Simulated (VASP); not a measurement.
# Sr3Pb (Pm-3m) in VASP: a series of runs, part 2 of 3

VASP 6.6.1.

**4. Single point, PBEsol**

File INCAR:

```
SYSTEM = Sr3Pb
PREC = Accurate
ENCUT = 520
EDIFF = 1E-6
ISMEAR = 0
SIGMA = 0.1
LREAL = .FALSE.
LASPH = .TRUE.
NELM = 100
ALGO = Normal
ISIF = 2
LWAVE = .FALSE.
LCHARG = .FALSE.
GGA = PS
NBANDS = 30
```

File KPOINTS:

```
Automatic mesh
0
Gamma
  3 3 3
  0.5 0.5 0.5
```

File POSCAR:

```
Sr3Pb
1.0
    5.4109010000      0.0000000000      0.0000000000
    0.0000000000      5.4109010000      0.0000000000
    0.0000000000      0.0000000000      5.4109010000
Sr Pb
3 1
Direct
    0.5000000000      0.0000000000      0.5000000000
    0.0000000000      0.5000000000      0.5000000000
    0.5000000000      0.5000000000      0.0000000000
    0.0000000000      0.0000000000      0.0000000000
```

Potentials or basis: VASP PAW PBE potentials, release 64 (Sr_sv, Pb_d).

Command:

```
$ cat potpaw_PBE.64/Sr_sv/POTCAR potpaw_PBE.64/Pb_d/POTCAR > POTCAR
$ mpirun -np 1 vasp_std > vasp.out
```

OUTCAR:

```text
SYSTEM = Sr3Pb
   PREC = Accurate
   ENCUT = 520
   EDIFF = 1E-6
   ISMEAR = 0
   LREAL = .FALSE.
   LASPH = .TRUE.
   NELM = 100
   ISIF = 2
   GGA = PS

 ion  position               nearest neighbor table
   1  0.500  0.000  0.500-   2 3.83   3 3.83   4 3.83   3 3.83   4 3.83   2 3.83   3 3.83   3 3.83
                             2 3.83   4 3.83   4 3.83   2 3.83
   2  0.000  0.500  0.500-   1 3.83   3 3.83   4 3.83   3 3.83   4 3.83   1 3.83   4 3.83   4 3.83
                             1 3.83   3 3.83   3 3.83   1 3.83
   3  0.500  0.500  0.000-   1 3.83   2 3.83   4 3.83   1 3.83   2 3.83   1 3.83   4 3.83   1 3.83
                             2 3.83   4 3.83   2 3.83   4 3.83
   4  0.000  0.000  0.000-   1 3.83   2 3.83   3 3.83   1 3.83   2 3.83   2 3.83   3 3.83   2 3.83
                             1 3.83   3 3.83   1 3.83   3 3.83

  LATTYP: Found a simple cubic cell.
 ALAT       =     5.4109010000

  Lattice vectors:

 A1 = (   5.4109010000,   0.0000000000,   0.0000000000)
 A2 = (   0.0000000000,   5.4109010000,   0.0000000000)
 A3 = (   0.0000000000,   0.0000000000,   5.4109010000)

Analysis of symmetry for initial positions (statically):
=====================================================================
 Subroutine PRICEL returns:
 Original cell was already a primitive cell.

 Routine SETGRP: Setting up the symmetry group for a
 simple cubic supercell.

 Subroutine GETGRP returns: Found 48 space group operations
[... 9 lines left out ...]

 Routine SETGRP: Setting up the symmetry group for a
 simple cubic supercell.

 Subroutine GETGRP returns: Found 48 space group operations
[... 11 lines left out ...]
                                     Primitive cell

  volume of cell :     158.4195

  direct lattice vectors                    reciprocal lattice vectors
     5.410901000  0.000000000  0.000000000     0.184812104  0.000000000  0.000000000
     0.000000000  5.410901000  0.000000000     0.000000000  0.184812104  0.000000000
     0.000000000  0.000000000  5.410901000     0.000000000  0.000000000  0.184812104

  length of vectors
     5.410901000  5.410901000  5.410901000     0.184812104  0.184812104  0.184812104

  position of ions in fractional coordinates (direct lattice)
[... 84 lines left out ...]
  Fermi-wavevector in a.u.,A,eV,Ry     =   1.068127  2.018467 15.522816  1.140895
  Thomas-Fermi vector in A             =   2.203765
   LORBIT       =      0    0 simple, 1 ext, 2 COOP (PROOUT), +10 PAW based schemes
   GGA     = PS    functional components
   LHFCALC =     F    Hartree Fock is set to
   AEXX    =    0.0000 exact exchange contribution
   IVDW    =     0    specifies the selected vdW correction
   LEPSILON=     F    determine dielectric tensor
   LRPA    =     F    only Hartree local field effects (RPA)
 non-spin polarized calculation
 Gauss-broadening in eV      SIGMA  =   0.10
  energy-cutoff  :      520.00
  volume of cell :      158.42
 maximum number of plane-waves:      4288
 NGX is ok and might be reduce to    40
   NGX = 21   NGY = 21   NGZ = 21

 number of electron      44.0000005 magnetization

 Free energy of the ion-electron system (eV)
  ---------------------------------------------------
  ext. energy  EPLUGINS =         0.00000000
  ---------------------------------------------------
  free energy    TOTEN  =       -11.04982304 eV

  energy without entropy =      -11.03409323  energy(sigma->0) =      -11.04195813

 E-fermi :   2.7406     XC(G=0):  -8.6413

 val. band max:        2.6721216894   @ k =   0.5000   0.1667   0.1667
 cond. band min:       3.8184107371   @ k =   0.5000   0.5000   0.1667
 fundamental gap:      1.1462890477
 Fermi energy:         2.7405699168

 k-point     1 :       0.1667    0.1667    0.1667
  band No.  band energies     occupation
      1     -33.0377      2.00000
      2     -32.9923      2.00000
      3     -32.9923      2.00000
      4     -15.2775      2.00000
      5     -15.1852      2.00000
      6     -15.1852      2.00000
[... 121 lines left out ...]
     29       5.6777      0.00000
     30       6.4390      0.00000

------------------------ aborting loop because EDIFF is reached ----------------------------------------

  FORCE on cell =-STRESS in cart. coord.  units (eV):
  Direction    XX          YY          ZZ          XY          YZ          ZX
  --------------------------------------------------------------------------------------
  -------------------------------------------------------------------------------------
  Total       -0.9099854     -0.9099854     -0.9099854     -0.0000000     -0.0000000      0.0000000
  in kB       -9.2031449     -9.2031449     -9.2031449     -0.0000000     -0.0000000      0.0000000
  external PRESSURE =      -9.2031449 kB  Pullay stress =       0.0000000 kB

 VOLUME and BASIS-vectors are now :
 -----------------------------------------------------------------------------
  energy-cutoff  :      520.00
  volume of cell :      158.42
      direct lattice vectors                 reciprocal lattice vectors
     5.410901000  0.000000000  0.000000000     0.184812104  0.000000000  0.000000000
     0.000000000  5.410901000  0.000000000     0.000000000  0.184812104  0.000000000
     0.000000000  0.000000000  5.410901000     0.000000000  0.000000000  0.184812104

 POSITION                                       TOTAL-FORCE (eV/Angst)
 -----------------------------------------------------------------------------------
      2.70545      0.00000      2.70545         0.000000      0.000000      0.000000
      0.00000      2.70545      2.70545         0.000000      0.000000      0.000000
      2.70545      2.70545      0.00000         0.000000      0.000000      0.000000
      0.00000      0.00000      0.00000         0.000000      0.000000      0.000000
 -----------------------------------------------------------------------------------
    total drift:                                0.000000     -0.000000     -0.000000

  FREE ENERGIE OF THE ION-ELECTRON SYSTEM (eV)
  ---------------------------------------------------
  free  energy   TOTEN  =       -11.0498230419 eV

  energy  without entropy=      -11.0340932263  energy(sigma->0) =      -11.04195813
```

Wall time 12 s (1 thread of Intel Xeon Platinum 8375C at 2.90GHz (Ice Lake), shared host); peak memory 0.23 GiB.

What came out:

```
Free energy            : -11.0498 eV
Pressure               : -0.9 GPa
Band gap on the k mesh : none (metal or under the smearing width)
```

Levels at points of the mesh, in eV from the Fermi level:
```
           k point  band 19  band 20  band 21  band 22  band 23  band 24  band 25  band 26
(0.50, 0.50, 0.50)    -0.68    -0.68    -0.68    -0.31    -0.31    -0.31     1.17     2.89
```

Caveat: the k mesh is coarse (spacing up to 0.39 Å⁻¹), so the values aren't converged; the PAW data sets were made with another functional, which shifts forces and pressure a little. The run has no spin-orbit coupling, so splittings on Pb are missing.

**5. Single point, PBEsol**

File INCAR:

```
ALGO = Normal ; EDIFF = 1E-6
ENCUT = 520 ; GGA = PS
ISIF = 2 ; ISMEAR = 0
LASPH = True ; LCHARG = True
LELF = True ; LREAL = False
LVHAR = True ; LWAVE = False
NBANDS = 30 ; NELM = 100
PREC = Accurate ; SIGMA = 0.05
```

KPOINTS is that of step 4.

POSCAR is that of step 4.

Command:

```
$ cat potpaw_PBE.64/Sr_sv/POTCAR potpaw_PBE.64/Pb_d/POTCAR > POTCAR
$ mpirun -np 1 vasp_std > vasp.out
```

Run time: 13 s. Hardware: 1 thread of Intel Xeon Platinum 8375C at 2.90GHz (Ice Lake), shared host; peak memory 0.24 GiB.

The run converged. Its results:

- Free energy: -11.0420 eV
- Pressure: -0.9 GPa
- Band gap on the k mesh: none (metal or under the smearing width)

Levels at points of the mesh, in eV from the Fermi level:
```
           k point  band 18  band 19  band 20  band 21  band 22  band 23  band 24  band 25  band 26  band 27
(0.50, 0.50, 0.50)    -7.37    -0.65    -0.65    -0.65    -0.28    -0.28    -0.28     1.21     2.92     2.97
```

Caveat: the k mesh is coarse (spacing up to 0.39 Å⁻¹), so the values aren't converged; the PAW data sets were made with another functional, which shifts forces and pressure a little. The run has no spin-orbit coupling, so splittings on Pb are missing.

(Part 2 of 3 ends here.)
